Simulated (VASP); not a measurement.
# LiPb (P4/mmm) in VASP: further runs

Runs on LiPb. Level: PBEsol. Tasks: single point.

All numbers are computed with VASP 6.6.1; they aren't measurements. Logs are shortened: lines on timing, memory, paths and dates and some standing lists are left out, and cuts for length are marked.

### Step 1. The cell of the first run

Symmetry: P4/mmm, No. 123, tetragonal system. Conventional cell: a = 3.575 Å, b = 3.575 Å, c = 3.522 Å, α = 90.00°, β = 90.00°, γ = 90.00°. Within 4.1 Å of Li (site symmetry 4/mmm) lie 8 Pb at 3.08 Å and 6 Li at 3.52 to 3.57 Å. Within 4.1 Å of Pb (site symmetry 4/mmm) lie 8 Li at 3.08 Å and 6 Pb at 3.52 to 3.57 Å.

### Step 2. Single point, PBEsol (strain +0.0150 x Voigt [1, 1, 0, 0, 0, 0])

Contents of INCAR:

```
PREC = Accurate ; ENCUT = 520
EDIFF = 1E-6 ; ISMEAR = 0
SIGMA = 0.15 ; LREAL = F
LASPH = T ; NELM = 60
ALGO = Fast ; ISIF = 2
LWAVE = F ; LCHARG = F
GGA = PS ; NBANDS = 16
```

Contents of KPOINTS:

```
Automatic mesh
0
Gamma
  14 14 14
```

Contents of POSCAR:

```
LiPb
1.0
    3.5748300000      0.0000000000      0.0000000000
    0.0000000000      3.5748300000      0.0000000000
    0.0000000000      0.0000000000      3.5220000000
Li Pb
1 1
Direct
    0.5000000000      0.5000000000      0.5000000000
    0.0000000000      0.0000000000      0.0000000000
```

Potentials or basis: VASP PAW PBE potentials, release 64 (Li_sv, Pb_d).

Launch:

```
cat potpaw_PBE.64/Li_sv/POTCAR potpaw_PBE.64/Pb_d/POTCAR > POTCAR
mpirun -np 1 vasp_std > vasp.out
```

OUTCAR:

```text
PREC = Accurate
   ENCUT = 520
   EDIFF = 1E-6
   ISMEAR = 0
   LREAL = F
   LASPH = T
   NELM = 60
   ISIF = 2
   GGA = PS

 ion  position               nearest neighbor table
   1  0.500  0.500  0.500-   2 3.08   2 3.08   2 3.08   2 3.08   2 3.08   2 3.08   2 3.08   2 3.08

   2  0.000  0.000  0.000-   1 3.08   1 3.08   1 3.08   1 3.08   1 3.08   1 3.08   1 3.08   1 3.08

  LATTYP: Found a simple tetragonal cell.
 ALAT       =     3.5748300000
 C/A-ratio  =     0.9852216749

  Lattice vectors:

 A1 = (   3.5748300000,   0.0000000000,   0.0000000000)
 A2 = (   0.0000000000,   3.5748300000,   0.0000000000)
 A3 = (   0.0000000000,   0.0000000000,   3.5220000000)

Analysis of symmetry for initial positions (statically):
=====================================================================
 Subroutine PRICEL returns:
 Original cell was already a primitive cell.

 Routine SETGRP: Setting up the symmetry group for a
 simple tetragonal supercell.

 Subroutine GETGRP returns: Found 16 space group operations
 (whereof 16 operations were pure point group operations)
 out of a pool of 16 trial point group operations.

The static configuration has the point symmetry D_4h.

Analysis of symmetry for dynamics (positions and initial velocities):
=====================================================================
 Subroutine PRICEL returns:
 Original cell was already a primitive cell.

 Routine SETGRP: Setting up the symmetry group for a
 simple tetragonal supercell.

 Subroutine GETGRP returns: Found 16 space group operations
 (whereof 16 operations were pure point group operations)
 out of a pool of 16 trial point group operations.

The dynamic configuration has the point symmetry D_4h.

 Subroutine INISYM returns: Found 16 space group operations
 (whereof 16 operations are pure point group operations),
 and found     1 'primitive' translations

----------------------------------------------------------------------------------------

                                     Primitive cell

  volume of cell :      45.0091

  direct lattice vectors                    reciprocal lattice vectors
     3.574830000  0.000000000  0.000000000     0.279733582  0.000000000  0.000000000
     0.000000000  3.574830000  0.000000000     0.000000000  0.279733582  0.000000000
     0.000000000  0.000000000  3.522000000     0.000000000  0.000000000  0.283929585

  length of vectors
[... 81 lines left out ...]
   NELM   =     60;   NELMIN=  2; NELMDL= -5     # of ELM steps
   EDIFF  = 0.1E-05   stopping-criterion for ELM
   LREAL  =      F    real-space projection
   EDIFFG = 0.1E-04   stopping-criterion for IOM
   NSW    =      0    number of steps for IOM
   IBRION =     -1    ionic relax: 0-MD 1-quasi-New 2-CG
   NFREE  =      0    steps in history (QN), initial steepest desc. (CG)
   ISIF   =      2    stress and relaxation
   ISYM   =      2    0-nonsym 1-usesym 2-fastsym
   POTIM  = 0.5000    time-step for ionic-motion
   TEBEG  =    0.0;   TEEND  =   0.0 temperature during run
   PSTRESS=    0.0 pullay stress
   NELECT =      17.0000    total number of electrons
   NUPDOWN=      -1.0000    fix difference up-down
   EMIN   =  10.00;   EMAX   =-10.00  energy-range for DOS
   EFERMI =   0.00;   METHOD = LEGACY
   ISMEAR =     0;   SIGMA  =   0.15  broadening in eV -4-tet -1-fermi 0-gaus
   EFERMI_NEDOS =   21; number of points for ismear=-14 and -15
   IALGO  =     68    algorithm
   IMIX   =      4    mixing-type and parameters
     AMIX     =   0.40;   BMIX     =  1.00
     AMIX_MAG =   1.60;   BMIX_MAG =  1.00
  volume/ion in A,a.u.               =      22.50       151.87
  Fermi-wavevector in a.u.,A,eV,Ry     =   1.183381  2.236265 19.053456  1.400390
  Thomas-Fermi vector in A             =   2.319616
   LORBIT       =      0    0 simple, 1 ext, 2 COOP (PROOUT), +10 PAW based schemes
   GGA     = PS    functional components
   LHFCALC =     F    Hartree Fock is set to
   AEXX    =    0.0000 exact exchange contribution
   IVDW    =     0    specifies the selected vdW correction
   LEPSILON=     F    determine dielectric tensor
   LRPA    =     F    only Hartree local field effects (RPA)
 non-spin polarized calculation
 RMM-DIIS sequential band-by-band and
 Gauss-broadening in eV      SIGMA  =   0.15
  energy-cutoff  :      520.00
  volume of cell :       45.01
 maximum number of plane-waves:      1234
 NGX is ok and might be reduce to    28
   NGX = 13   NGY = 13   NGZ = 13

 number of electron      17.0000009 magnetization

 Free energy of the ion-electron system (eV)
  ---------------------------------------------------
  ext. energy  EPLUGINS =         0.00000000
  ---------------------------------------------------
  free energy    TOTEN  =        -6.55527819 eV

  energy without entropy =       -6.54789929  energy(sigma->0) =       -6.55158874

 E-fermi :   5.2463     XC(G=0):  -9.5009

 val. band max:        5.2434623737   @ k =   0.2143   0.1429   0.2143
 cond. band min:       5.2504808094   @ k =   0.2857   0.2857   0.4286
 fundamental gap:      0.0070184358
 Fermi energy:         5.2462654705

 k-point     1 :       0.0000    0.0000    0.0000
  band No.  band energies     occupation
      1     -40.7292      2.00000
      2     -11.5342      2.00000
      3     -11.5183      2.00000
      4     -11.2957      2.00000
      5     -11.2897      2.00000
      6     -11.2897      2.00000
[... 433 lines left out ...]
      3     -11.3878      2.00000
      4     -11.3428      2.00000
      5     -11.3160      2.00000
      6     -11.3108      2.00000
[... 8 lines left out ...]
     15      16.2896      0.00000
     16      18.4633      0.00000

 [... further k-points ...]

------------------------ aborting loop because EDIFF is reached ----------------------------------------

  FORCE on cell =-STRESS in cart. coord.  units (eV):
  Direction    XX          YY          ZZ          XY          YZ          ZX
  --------------------------------------------------------------------------------------
  -------------------------------------------------------------------------------------
  Total       -0.4351567     -0.4351567     -0.2963310      0.0000000      0.0000000      0.0000000
  in kB      -15.4901687    -15.4901687    -10.5484226      0.0000000      0.0000000      0.0000000
  external PRESSURE =     -13.8429200 kB  Pullay stress =       0.0000000 kB

 VOLUME and BASIS-vectors are now :
 -----------------------------------------------------------------------------
  energy-cutoff  :      520.00
  volume of cell :       45.01
      direct lattice vectors                 reciprocal lattice vectors
     3.574830000  0.000000000  0.000000000     0.279733582  0.000000000  0.000000000
     0.000000000  3.574830000  0.000000000     0.000000000  0.279733582  0.000000000
     0.000000000  0.000000000  3.522000000     0.000000000  0.000000000  0.283929585

 POSITION                                       TOTAL-FORCE (eV/Angst)
 -----------------------------------------------------------------------------------
      1.78741      1.78741      1.76100         0.000000      0.000000      0.000000
      0.00000      0.00000      0.00000         0.000000      0.000000      0.000000
 -----------------------------------------------------------------------------------
    total drift:                                0.000000      0.000000      0.000000

  FREE ENERGIE OF THE ION-ELECTRON SYSTEM (eV)
  ---------------------------------------------------
  free  energy   TOTEN  =        -6.5552781859 eV

  energy  without entropy=       -6.5478992916  energy(sigma->0) =       -6.55158874
```

OSZICAR:

```text
N       E                     dE             d eps       ncg     rms          rms(c)
DAV:   1     0.131780044827E+03    0.13178E+03   -0.77901E+03  9248   0.114E+03
DAV:   2     0.247474986723E+01   -0.12931E+03   -0.12428E+03 10200   0.307E+02
DAV:   3    -0.640686422817E+01   -0.88816E+01   -0.87839E+01 17208   0.724E+01
DAV:   4    -0.660675600999E+01   -0.19989E+00   -0.19906E+00 11320   0.858E+00
DAV:   5    -0.661388542431E+01   -0.71294E-02   -0.71231E-02 14752   0.163E+00    0.124E+00
RMM:   6    -0.656650112140E+01    0.47384E-01   -0.54509E-02 11405   0.292E+00    0.615E-01
RMM:   7    -0.655565246124E+01    0.10849E-01   -0.28333E-02 11631   0.164E+00    0.179E-01
RMM:   8    -0.655505915620E+01    0.59331E-03   -0.50361E-03 14945   0.883E-01    0.188E-02
RMM:   9    -0.655522322475E+01   -0.16407E-03   -0.16130E-03 15834   0.333E-01    0.288E-02
RMM:  10    -0.655525298235E+01   -0.29758E-04   -0.39875E-04 15105   0.265E-01    0.160E-02
RMM:  11    -0.655526787354E+01   -0.14891E-04   -0.18836E-04 16016   0.123E-01    0.184E-02
RMM:  12    -0.655527193967E+01   -0.40661E-05   -0.66654E-05 15641   0.880E-02    0.224E-03
RMM:  13    -0.655527574442E+01   -0.38048E-05   -0.33867E-05 16265   0.478E-02    0.290E-03
RMM:  14    -0.655527761028E+01   -0.18659E-05   -0.15644E-05 14668   0.296E-02    0.480E-03
RMM:  15    -0.655527818587E+01   -0.57559E-06   -0.70779E-06 13158   0.198E-02
   1 F= -.65552782E+01 E0= -.65515887E+01  d E =-.737889E-02
```

stdout:

```text
POSCAR found type information on POSCAR LiPb
 POSCAR found :  2 types and       2 ions
 scaLAPACK will be used
 -----------------------------------------------------------------------------
|                                                                             |
|                                                                             |
|     You enforced a specific xc type in the INCAR file but a different       |
|     I HOPE YOU KNOW WHAT YOU ARE DOING!                                     |
|                                                                             |
 -----------------------------------------------------------------------------

 LDA part: xc-table for (Slater+PW92), standard interpolation
 POSCAR, INCAR and KPOINTS ok, starting setup
 FFT: planning ... GRIDC
 FFT: planning ... GRID_SOFT
 FFT: planning ... GRID
 WAVECAR not read
 entering main loop
WARNING in EDDRMM: call to ZHEGV failed, returncode =   8  4     14
WARNING in EDDRMM: call to ZHEGV failed, returncode =   8  4     11
WARNING in EDDRMM: call to ZHEGV failed, returncode =   8  4     11
```

Run time: 2.1 min. Hardware: 1 thread of Intel Xeon Platinum 8488C (Sapphire Rapids), shared host; peak memory 0.3 GiB.

What came out:

```
Free energy            : -6.5553 eV
Band gap on the k mesh : zero (an odd number of electrons rules out a gap without spin polarisation)
```

Caveat: the cell differs from its parent crystal (strain +0.0150 x Voigt [1, 1, 0, 0, 0, 0]); the cutoff is under 1.25 times the usual one of these potentials, so pressure, stress and relaxed cells hold a basis-set (Pulay) error; the PAW data sets were made with another functional, which shifts forces and pressure a little; spin-orbit coupling is left out, which moves the levels of the heavy elements.

(Continued in part 2 of 2.)
